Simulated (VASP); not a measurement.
# KCeS2: structure and properties in VASP, part 6 of 11

What structure and properties does PBEsol + U give KCeS2, and how near are they to the measured ones? The start is a computed cell from the Materials Project.

VASP 6.6.1, plane waves and PAW; the level of theory is named at each step.

Still holding for the runs below: The cell holds one magnetic atom, so no antiferromagnetic order fits into it. Experiment finds antiferromagnetic order in this phase (below 0.38 K, arxiv:2005.06300), so this ferromagnetic run describes another state. DFT+U on an f shell has many metastable occupations, and no search among them was made.

So far, gap on the k-mesh (eV): step 2 (magnetic order: ferromagnetic) 2.29; step 6 (relaxing cell and atoms (PBEsol + U)) 2.29.

### Step 9. Band structure (PBEsol + U)

This step: PBEsol, DFT+U (Ce f 6 eV), spin-polarised from a ferromagnetic start; plane waves and PAW (K_sv, Ce, S) (VASP 6.6.1).

Levels along the symmetry lines show where the bands peak and cross; KPOINTS_OPT computes them in the converged potential.

Input file INCAR:

```
SYSTEM = KCeS2
PREC = Accurate
ENCUT = 400
EDIFF = 1E-06
NELM = 150
ISMEAR = 0
SIGMA = 0.05
LREAL = .FALSE.
ALGO = Normal
GGA = PS
NBANDS = 33
ISPIN = 2
MAGMOM = -0 0.992 -0.01 -0.01
LDAU = .TRUE.
LDAUTYPE = 2
LDAUL = -1 3 -1
LDAUU = 0 6 0
LDAUJ = 0 0 0
LDAUPRINT = 1
LASPH = .TRUE.
LMAXMIX = 6
AMIX = 0.2
BMIX = 1E-04
AMIX_MAG = 0.8
BMIX_MAG = 1E-04
LORBIT = 11
LWAVE = .FALSE.
LCHARG = .FALSE.
KPAR = 8
```

Input file POSCAR:

```
KCeS2
1.0
    2.1041055605      1.2148059118      7.2583261421
   -2.1041055605      1.2148059118      7.2583261421
    0.0000000000     -2.4296118235      7.2583261421
K Ce S
1 1 2
Direct
    0.5000000000      0.5000000000      0.5000000000
    0.0000000000      0.0000000000      0.0000000000
    0.2629669045      0.2629669045      0.2629669045
    0.7370330955      0.7370330955      0.7370330955
```

Input file KPOINTS:

```
Automatic mesh
0
Gamma
7 7 7
0 0 0
```

Input file KPOINTS_OPT:

```
Line mode
16
Line-mode
Reciprocal
  0.00000000   0.00000000   0.00000000 GAMMA
  0.50000000   0.00000000   0.00000000 L

  0.50000000   0.00000000   0.00000000 L
  0.50000000   0.18534119  -0.18534119 B1

  0.81465881   0.50000000   0.18534119 B
  0.50000000   0.50000000   0.50000000 Z

  0.50000000   0.50000000   0.50000000 Z
  0.00000000   0.00000000   0.00000000 GAMMA

  0.00000000   0.00000000   0.00000000 GAMMA
  0.34267060   0.00000000  -0.34267060 X

  0.65732940   0.34267060   0.00000000 Q
  0.50000000   0.50000000   0.00000000 F

  0.50000000   0.50000000   0.00000000 F
  0.65732940   0.65732940   0.18534119 P1

  0.65732940   0.65732940   0.18534119 P1
  0.50000000   0.50000000   0.50000000 Z

  0.50000000   0.00000000   0.00000000 L
  0.81465881   0.34267060   0.34267060 P
```

Potentials, in the order of the species: K_sv, Ce and S (PBE family, release 64).

On the command line:

```bash
$ mpirun -np 8 vasp_std
```

The program printed:

```text
[... set-up lines as in an earlier step ...]
 entering main loop
       N       E                     dE             d eps       ncg     rms          rms(c)
DAV:   1     0.284466596820E+03    0.28447E+03   -0.10745E+04  5808   0.808E+02
DAV:   2     0.147226302988E+02   -0.26974E+03   -0.23273E+03  6483   0.223E+02
DAV:   3    -0.208947860029E+02   -0.35617E+02   -0.34895E+02  7504   0.885E+01
DAV:   4    -0.230014662199E+02   -0.21067E+01   -0.20977E+01  8999   0.175E+01
DAV:   5    -0.231047461725E+02   -0.10328E+00   -0.10314E+00  9583   0.360E+00    0.113E+01
DAV:   6    -0.209296486233E+02    0.21751E+01   -0.34209E+00  7983   0.900E+00    0.668E+00
DAV:   7    -0.210123684530E+02   -0.82720E-01   -0.10730E+00  9468   0.370E+00    0.633E+00
DAV:   8    -0.213834824231E+02   -0.37111E+00   -0.24041E+00  8824   0.453E+00    0.557E+00
DAV:   9    -0.222800632439E+02   -0.89658E+00   -0.65163E-01  9341   0.254E+00    0.455E+00
DAV:  10    -0.223272167863E+02   -0.47154E-01   -0.75458E-01  9092   0.519E+00    0.237E+00
DAV:  11    -0.228575054568E+02   -0.53029E+00   -0.10819E-01  9544   0.270E+00    0.112E+00
DAV:  12    -0.228763126119E+02   -0.18807E-01   -0.14926E-02  8372   0.768E-01    0.649E-01
DAV:  13    -0.228759714237E+02    0.34119E-03   -0.26252E-02  7933   0.980E-01    0.242E-01
DAV:  14    -0.228770723071E+02   -0.11009E-02   -0.18347E-03  7751   0.188E-01    0.182E-01
DAV:  15    -0.228792540851E+02   -0.21818E-02   -0.52873E-04  9232   0.166E-01    0.111E-01
DAV:  16    -0.228803417769E+02   -0.10877E-02   -0.22829E-04  9108   0.125E-01    0.707E-02
DAV:  17    -0.228810054941E+02   -0.66372E-03   -0.32281E-04  8722   0.169E-01    0.373E-02
DAV:  18    -0.228811128479E+02   -0.10735E-03   -0.11356E-04  8636   0.497E-02    0.328E-02
DAV:  19    -0.228812802895E+02   -0.16744E-03   -0.46425E-05  8084   0.870E-02    0.270E-02
DAV:  20    -0.228814415193E+02   -0.16123E-03   -0.12635E-04  8547   0.138E-01    0.222E-02
DAV:  21    -0.228815171218E+02   -0.75603E-04   -0.91852E-05  8797   0.726E-02    0.146E-02
DAV:  22    -0.228815439440E+02   -0.26822E-04   -0.33786E-05  8529   0.704E-02    0.931E-03
DAV:  23    -0.228815524115E+02   -0.84675E-05   -0.12139E-05  6994   0.182E-02    0.364E-03
DAV:  24    -0.228815532478E+02   -0.83629E-06   -0.11961E-06  6746   0.870E-03
   1 F= -.22881553E+02 E0= -.22881553E+02  d E =-.451181E-13  mag=     1.0000
 Start KPOINTS_OPT (optional k-point list driver)
k-point batch [1-44\144]
       N       E                     dE             ncg
DAV:   1     0.112589867929E+04   -0.27814E+05     5816
DAV:   2    -0.103120770020E+05   -0.11438E+05     6487
DAV:   3    -0.117838619012E+05   -0.14718E+04     7404
DAV:   4    -0.118783809795E+05   -0.94519E+02     9271
DAV:   5    -0.118829528934E+05   -0.45719E+01     9415
DAV:   6    -0.118830700550E+05   -0.11716E+00     9088
DAV:   7    -0.118830736998E+05   -0.36447E-02     9526
DAV:   8    -0.118830741993E+05   -0.49949E-03     9712
DAV:   9    -0.118830742123E+05   -0.13028E-04     7896
DAV:  10    -0.118830742128E+05   -0.53965E-06     5176
[...]
k-point batch [133-144\144]
       N       E                     dE             ncg
DAV:   1     0.218332547916E+05   -0.99384E+04     1584
DAV:   2     0.187278554252E+05   -0.31054E+04     1765
DAV:   3     0.183295830813E+05   -0.39827E+03     2018
DAV:   4     0.183045264063E+05   -0.25057E+02     2528
DAV:   5     0.183031778242E+05   -0.13486E+01     2624
DAV:   6     0.183031523995E+05   -0.25425E-01     2472
DAV:   7     0.183031515050E+05   -0.89457E-03     2592
DAV:   8     0.183031513864E+05   -0.11856E-03     2656
DAV:   9     0.183031513830E+05   -0.34315E-05     2080
DAV:  10     0.183031513828E+05   -0.13571E-06     1456
```

Run time: 13 min. Hardware: 8 MPI ranks of Intel Xeon Platinum 8259CL at 2.50GHz (Skylake/Cascade Lake), shared host; peak memory 4.6 GiB.

Parts of OUTCAR (step 9):

```text
   k-points           NKPTS =     44   k-points in BZ     NKDIM =     44   number of bands    NBANDS=     33

   NELECT =      33.0000    total number of electrons

atom =   2  type =  2  l = 3

 onsite density matrix

spin component  1

  0.4319  0.0000  0.0000  0.4773 -0.0000  0.0000  0.0000
  0.0000  0.0120 -0.0000 -0.0000  0.0030  0.0000 -0.0000
  0.0000 -0.0000  0.0048  0.0000 -0.0000  0.0030 -0.0000
  0.4773 -0.0000  0.0000  0.5699 -0.0000  0.0000  0.0000
 -0.0000  0.0030 -0.0000 -0.0000  0.0048  0.0000  0.0000
  0.0000  0.0000  0.0030  0.0000  0.0000  0.0120  0.0000
  0.0000 -0.0000 -0.0000  0.0000  0.0000  0.0000  0.0047

spin component  2

  0.0096  0.0000 -0.0000 -0.0077 -0.0000  0.0000  0.0000
  0.0000  0.0103 -0.0000 -0.0000  0.0024 -0.0000 -0.0000
 -0.0000 -0.0000  0.0043  0.0000 -0.0000  0.0024 -0.0000
 -0.0077 -0.0000  0.0000  0.0064 -0.0000  0.0000  0.0000
 -0.0000  0.0024 -0.0000 -0.0000  0.0043  0.0000  0.0000
  0.0000 -0.0000  0.0024  0.0000  0.0000  0.0103  0.0000
  0.0000 -0.0000 -0.0000  0.0000  0.0000  0.0000  0.0044

 occupancies and eigenvectors

  o =  0.0002  v =  0.0000  0.0000  0.0000  0.0000  0.0000  0.0000  0.0000 -0.6329  0.0000 -0.0000 -0.7742 -0.0000  0.0000  0.0000      0.0000  0.0000  0.0000  0.0000  0.0000  0.0000  0.0000  0.0000  0.0000  0.0000  0.0000  0.0000  0.0000  0.0000
  o =  0.0035  v =  0.0000  0.0000  0.0000  0.0000  0.0000  0.0000  0.0000 -0.0000 -0.3342 -0.0000 -0.0000  0.9425  0.0000 -0.0000      0.0000  0.0000  0.0000  0.0000  0.0000  0.0000  0.0000  0.0000  0.0000  0.0000  0.0000  0.0000  0.0000  0.0000
  o =  0.0035  v =  0.0000  0.0000  0.0000  0.0000  0.0000  0.0000  0.0000  0.0000  0.0000 -0.9425  0.0000 -0.0000  0.3342 -0.0000      0.0000  0.0000  0.0000  0.0000  0.0000  0.0000  0.0000  0.0000  0.0000  0.0000  0.0000  0.0000  0.0000  0.0000
  o =  0.0037  v =  0.0000 -0.3390  0.0000 -0.0000  0.9408 -0.0000 -0.0000  0.0000  0.0000  0.0000  0.0000  0.0000  0.0000  0.0000      0.0000  0.0000  0.0000  0.0000  0.0000  0.0000  0.0000  0.0000  0.0000  0.0000  0.0000  0.0000  0.0000  0.0000
  o =  0.0037  v = -0.0000  0.0000  0.9408 -0.0000 -0.0000 -0.3390  0.0000  0.0000  0.0000  0.0000  0.0000  0.0000  0.0000  0.0000      0.0000  0.0000  0.0000  0.0000  0.0000  0.0000  0.0000  0.0000  0.0000  0.0000  0.0000  0.0000  0.0000  0.0000
  o =  0.0044  v =  0.0000  0.0000  0.0000  0.0000  0.0000  0.0000  0.0000 -0.0000 -0.0000 -0.0000 -0.0000  0.0000  0.0000  1.0000      0.0000  0.0000  0.0000  0.0000  0.0000  0.0000  0.0000  0.0000  0.0000  0.0000  0.0000  0.0000  0.0000  0.0000
  o =  0.0047  v = -0.0000  0.0000  0.0000 -0.0000 -0.0000 -0.0000 -1.0000  0.0000  0.0000  0.0000  0.0000  0.0000  0.0000  0.0000      0.0000  0.0000  0.0000  0.0000  0.0000  0.0000  0.0000  0.0000  0.0000  0.0000  0.0000  0.0000  0.0000  0.0000
  o =  0.0111  v =  0.0000  0.0000  0.0000  0.0000  0.0000  0.0000  0.0000  0.0000 -0.0000  0.3342  0.0000 -0.0000  0.9425  0.0000      0.0000  0.0000  0.0000  0.0000  0.0000  0.0000  0.0000  0.0000  0.0000  0.0000  0.0000  0.0000  0.0000  0.0000
  o =  0.0111  v =  0.0000  0.0000  0.0000  0.0000  0.0000  0.0000  0.0000  0.0000  0.9425  0.0000  0.0000  0.3342  0.0000 -0.0000      0.0000  0.0000  0.0000  0.0000  0.0000  0.0000  0.0000  0.0000  0.0000  0.0000  0.0000  0.0000  0.0000  0.0000
  o =  0.0131  v = -0.0000  0.0000 -0.3390  0.0000  0.0000 -0.9408 -0.0000  0.0000  0.0000  0.0000  0.0000  0.0000  0.0000  0.0000      0.0000  0.0000  0.0000  0.0000  0.0000  0.0000  0.0000  0.0000  0.0000  0.0000  0.0000  0.0000  0.0000  0.0000
  o =  0.0131  v = -0.0000 -0.9408 -0.0000  0.0000 -0.3390 -0.0000  0.0000  0.0000  0.0000  0.0000  0.0000  0.0000  0.0000  0.0000      0.0000  0.0000  0.0000  0.0000  0.0000  0.0000  0.0000  0.0000  0.0000  0.0000  0.0000  0.0000  0.0000  0.0000
  o =  0.0158  v =  0.0000  0.0000  0.0000  0.0000  0.0000  0.0000  0.0000 -0.7742 -0.0000  0.0000  0.6329  0.0000  0.0000  0.0000      0.0000  0.0000  0.0000  0.0000  0.0000  0.0000  0.0000  0.0000  0.0000  0.0000  0.0000  0.0000  0.0000  0.0000
  o =  0.0187  v = -0.7560  0.0000  0.0000  0.6546  0.0000  0.0000  0.0000  0.0000  0.0000  0.0000  0.0000  0.0000  0.0000  0.0000      0.0000  0.0000  0.0000  0.0000  0.0000  0.0000  0.0000  0.0000  0.0000  0.0000  0.0000  0.0000  0.0000  0.0000
  o =  0.9832  v = -0.6546 -0.0000 -0.0000 -0.7560  0.0000 -0.0000 -0.0000  0.0000  0.0000  0.0000  0.0000  0.0000  0.0000  0.0000      0.0000  0.0000  0.0000  0.0000  0.0000  0.0000  0.0000  0.0000  0.0000  0.0000  0.0000  0.0000  0.0000  0.0000

 E-fermi :   2.5441

 k-point     2 :       0.1429   -0.0000   -0.0000
  band No.  band energies     occupation
    ...
     13       0.8124      1.00000
     14       1.2879      1.00000
     15       1.6857      1.00000
     16       2.1351      1.00000
     17       2.1508      1.00000
     18       5.5818      0.00000
     19       6.0442      0.00000
     20       6.3492      0.00000
     21       6.7645      0.00000
     22       7.0613      0.00000
    ...

 k-point     3 :       0.2857   -0.0000   -0.0000
  band No.  band energies     occupation
    ...
     13       0.9570      1.00000
     14       1.0100      1.00000
     15       1.3423      1.00000
     16       1.9172      1.00000
     17       2.0295      1.00000
     18       5.2807      0.00000
     19       6.5728      0.00000
     20       6.6359      0.00000
     21       6.8537      0.00000
     22       7.3349      0.00000
    ...

  Total        0.0169526      0.0169526     -0.0022933      0.0000000     -0.0000000      0.0000000
  in kB        0.2439966      0.2439966     -0.0330071      0.0000000     -0.0000000      0.0000000
  external PRESSURE =       0.1516620 kB  Pullay stress =       0.0000000 kB

 POSITION                                       TOTAL-FORCE (eV/Angst)
 -----------------------------------------------------------------------------------
      0.00000      0.00000     10.88749        -0.000000     -0.000000     -0.000000
      0.00000      0.00000      0.00000         0.000000     -0.000000     -0.000000
      0.00000      0.00000      5.72610         0.000000      0.000000      0.000435
      0.00000      0.00000     16.04888         0.000000     -0.000000     -0.000435
 -----------------------------------------------------------------------------------
    total drift:                               -0.000000     -0.000000     -0.000000

  FREE ENERGIE OF THE ION-ELECTRON SYSTEM (eV)
  ---------------------------------------------------
  free  energy   TOTEN  =       -22.8815532478 eV

  energy  without entropy=      -22.8815532478  energy(sigma->0) =      -22.88155325

[... 13 parts as in an earlier step ...]

[... 9 further parts left out ...]
```

Spin-orbit coupling is off here; with elements this heavy it splits and shifts levels by tenths of an eV or more.

Numbers from this step:

| Item | Value |
| --- | --- |
| bands | 33 |
| Fermi energy | 2.544 eV |
| pressure | 0.01517 GPa |
| least gap on mesh and path | 2.238 eV |
| least direct gap on mesh and path | 2.584 eV |
| conduction bottom at k | 0.5, 0.5, 0 |

Spin up. Electronic bands along the path, in eV, zero at the valence-band top; v1 is the highest filled band, c1 the lowest empty one:

| point | v4 | v3 | v2 | v1 | c1 | c2 | c3 | c4 |
| --- | --- | --- | --- | --- | --- | --- | --- | --- |
| Γ | -1.05 | -0.21 | -0.02 | -0.02 | 3.41 | 3.41 | 3.90 | 3.94 |
| 0.53 of the way | -1.31 | -0.98 | -0.38 | -0.24 | 3.01 | 4.23 | 4.25 | 4.54 |
| L | -1.27 | -0.96 | -0.70 | -0.43 | 2.73 | 4.50 | 4.68 | 4.88 |
| 0.47 of the way | -1.01 | -0.94 | -0.91 | -0.61 | 3.19 | 4.35 | 4.37 | 4.67 |
| B1 | -1.06 | -0.97 | -0.95 | -0.57 | 3.43 | 3.89 | 4.22 | 4.75 |
| jump to B | -1.06 | -0.97 | -0.95 | -0.57 | 3.43 | 3.89 | 4.22 | 4.75 |
| 0.53 of the way | -1.01 | -0.83 | -0.61 | -0.24 | 3.17 | 3.37 | 4.45 | 4.56 |
| Z | -1.08 | -1.00 | -0.15 | -0.15 | 3.50 | 3.50 | 3.84 | 4.73 |
| 0.53 of the way | -1.05 | -0.54 | -0.07 | -0.07 | 3.45 | 3.45 | 3.87 | 4.36 |
| Γ | -1.05 | -0.21 | -0.02 | -0.02 | 3.41 | 3.41 | 3.90 | 3.94 |
| 0.47 of the way | -1.05 | -0.99 | -0.65 | -0.23 | 3.46 | 3.64 | 4.51 | 4.64 |
| X | -1.03 | -1.00 | -0.95 | -0.57 | 3.46 | 4.05 | 4.07 | 4.75 |
| jump to Q | -1.03 | -1.00 | -0.95 | -0.57 | 3.46 | 4.05 | 4.07 | 4.75 |
| 0.47 of the way | -1.03 | -0.95 | -0.91 | -0.46 | 2.74 | 4.30 | 4.44 | 4.79 |
| F | -1.15 | -0.95 | -0.41 | -0.35 | 2.24 | 4.58 | 4.82 | 4.88 |
| 0.53 of the way | -1.14 | -0.95 | -0.42 | -0.35 | 2.26 | 4.57 | 4.80 | 4.87 |
| P1 | -1.13 | -0.95 | -0.46 | -0.36 | 2.33 | 4.55 | 4.78 | 4.86 |
| 0.47 of the way | -1.04 | -0.96 | -0.36 | -0.26 | 2.74 | 4.06 | 4.17 | 4.51 |
| Z | -1.08 | -1.00 | -0.15 | -0.15 | 3.50 | 3.50 | 3.84 | 4.73 |
| jump to L | -1.27 | -0.96 | -0.70 | -0.43 | 2.73 | 4.50 | 4.68 | 4.88 |
| 0.53 of the way | -1.18 | -0.95 | -0.61 | -0.40 | 2.56 | 4.57 | 4.71 | 4.87 |
| P | -1.13 | -0.95 | -0.46 | -0.36 | 2.33 | 4.55 | 4.78 | 4.86 |

Of the projections kept (K, Ce, S), the largest for each band there; the rest of the weight can lie on other orbitals:

| point | v4 | v3 | v2 | v1 | c1 | c2 | c3 | c4 |
| --- | --- | --- | --- | --- | --- | --- | --- | --- |
| Γ | Ce 1.00 | S 0.88 | S 0.90 | S 0.90 | Ce 0.97 | Ce 0.97 | Ce 0.80 | S 0.44 |
| L | S 0.81 | Ce 0.99 | S 0.86 | S 0.88 | Ce 0.82 | Ce 0.92 | Ce 0.98 | Ce 1.00 |
| B1 | S 0.80 | S 0.82 | Ce 1.00 | S 0.88 | Ce 0.90 | Ce 0.84 | Ce 0.91 | Ce 0.98 |
| B | S 0.80 | S 0.82 | Ce 1.00 | S 0.88 | Ce 0.90 | Ce 0.84 | Ce 0.91 | Ce 0.98 |
| Z | Ce 0.77 | Ce 0.64 | S 0.89 | S 0.89 | Ce 0.98 | Ce 0.98 | Ce 0.81 | Ce 0.90 |
| Γ | Ce 1.00 | S 0.88 | S 0.90 | S 0.90 | Ce 0.97 | Ce 0.97 | Ce 0.80 | S 0.44 |

Spin down. The electronic bands at the labelled points (eV, zero at the valence-band top; v1 is the highest filled band, c1 the lowest empty one):

| point | v4 | v3 | v2 | v1 | c1 | c2 | c3 | c4 |
| --- | --- | --- | --- | --- | --- | --- | --- | --- |
| Γ | -1.59 | -0.21 | 0.00 | 0.00 | 3.60 | 3.60 | 3.97 | 4.07 |
| 0.53 of the way | -1.37 | -1.26 | -0.35 | -0.23 | 3.13 | 4.46 | 4.50 | 4.76 |
| L | -1.27 | -1.25 | -0.69 | -0.41 | 2.88 | 4.69 | 5.15 | 5.29 |
| 0.47 of the way | -1.18 | -0.98 | -0.89 | -0.59 | 3.37 | 4.59 | 4.64 | 5.03 |
| B1 | -1.46 | -1.05 | -0.96 | -0.55 | 3.61 | 4.11 | 4.50 | 5.22 |
| jump to B | -1.46 | -1.05 | -0.96 | -0.55 | 3.61 | 4.11 | 4.50 | 5.22 |
| 0.53 of the way | -1.42 | -0.80 | -0.60 | -0.23 | 3.28 | 3.54 | 4.72 | 4.76 |
| Z | -1.53 | -1.03 | -0.13 | -0.13 | 3.69 | 3.69 | 4.00 | 4.76 |
| 0.53 of the way | -1.56 | -0.54 | -0.06 | -0.06 | 3.64 | 3.64 | 4.03 | 4.41 |
| Γ | -1.59 | -0.21 | 0.00 | 0.00 | 3.60 | 3.60 | 3.97 | 4.07 |
| 0.47 of the way | -1.60 | -1.02 | -0.63 | -0.22 | 3.60 | 3.84 | 4.80 | 4.96 |
| X | -1.49 | -1.02 | -0.99 | -0.55 | 3.65 | 4.29 | 4.31 | 5.21 |
| jump to Q | -1.49 | -1.02 | -0.99 | -0.55 | 3.65 | 4.29 | 4.31 | 5.21 |
| 0.47 of the way | -1.16 | -1.01 | -0.88 | -0.44 | 2.88 | 4.53 | 4.72 | 5.30 |
| F | -1.25 | -1.11 | -0.40 | -0.33 | 2.37 | 4.88 | 5.29 | 5.33 |
| 0.53 of the way | -1.26 | -1.11 | -0.41 | -0.33 | 2.39 | 4.86 | 5.28 | 5.30 |
| P1 | -1.31 | -1.10 | -0.45 | -0.34 | 2.46 | 4.84 | 5.25 | 5.26 |
| 0.47 of the way | -1.38 | -0.97 | -0.34 | -0.25 | 2.85 | 4.26 | 4.42 | 4.65 |
| Z | -1.53 | -1.03 | -0.13 | -0.13 | 3.69 | 3.69 | 4.00 | 4.76 |
| jump to L | -1.27 | -1.25 | -0.69 | -0.41 | 2.88 | 4.69 | 5.15 | 5.29 |
| 0.53 of the way | -1.31 | -1.15 | -0.60 | -0.38 | 2.70 | 4.82 | 5.16 | 5.28 |
| P | -1.31 | -1.10 | -0.45 | -0.34 | 2.46 | 4.84 | 5.25 | 5.26 |

Of the projections kept (K, Ce, S), the largest for each band there; the rest of the weight can lie on other orbitals:

| point | v4 | v3 | v2 | v1 | c1 | c2 | c3 | c4 |
| --- | --- | --- | --- | --- | --- | --- | --- | --- |
| Γ | S 0.72 | S 0.90 | S 0.91 | S 0.91 | Ce 0.97 | Ce 0.97 | S 0.60 | Ce 0.86 |
| L | S 0.77 | S 0.84 | S 0.88 | S 0.89 | Ce 0.82 | Ce 0.81 | Ce 0.96 | Ce 1.00 |
| B1 | S 0.77 | S 0.81 | S 0.82 | S 0.88 | Ce 0.89 | Ce 0.80 | Ce 0.88 | Ce 0.96 |
| B | S 0.77 | S 0.81 | S 0.82 | S 0.88 | Ce 0.89 | Ce 0.80 | Ce 0.88 | Ce 0.96 |
| Z | S 0.71 | S 0.89 | S 0.90 | S 0.90 | Ce 0.98 | Ce 0.98 | Ce 0.81 | Ce 0.80 |
| Γ | S 0.72 | S 0.90 | S 0.91 | S 0.91 | Ce 0.97 | Ce 0.97 | S 0.60 | Ce 0.86 |

The path lowers the gap by 0.05 eV against the mesh alone, so a band edge lies off the mesh.

(Part 6 of 11 ends here.)

[Lines on the potential files, build, host, timing and source positions are cut from VASP's logs without a mark.]

[Logs are printed without paths, hosts, clocks, repeated set-up lines and the standing remarks that a program may print on its own settings, such as how far it seeks lower states.]

[Hosts, paths, dates, database ids (printed as entryN), source tags and the programs' standing remarks are cut or masked in the printed files.]

[A measured line is paired with the nearest computed mode of its activity, which favours agreement.]

[In band tables of VASP the shares of atoms and orbitals are scaled to a sum of 1 inside the atoms' spheres.]
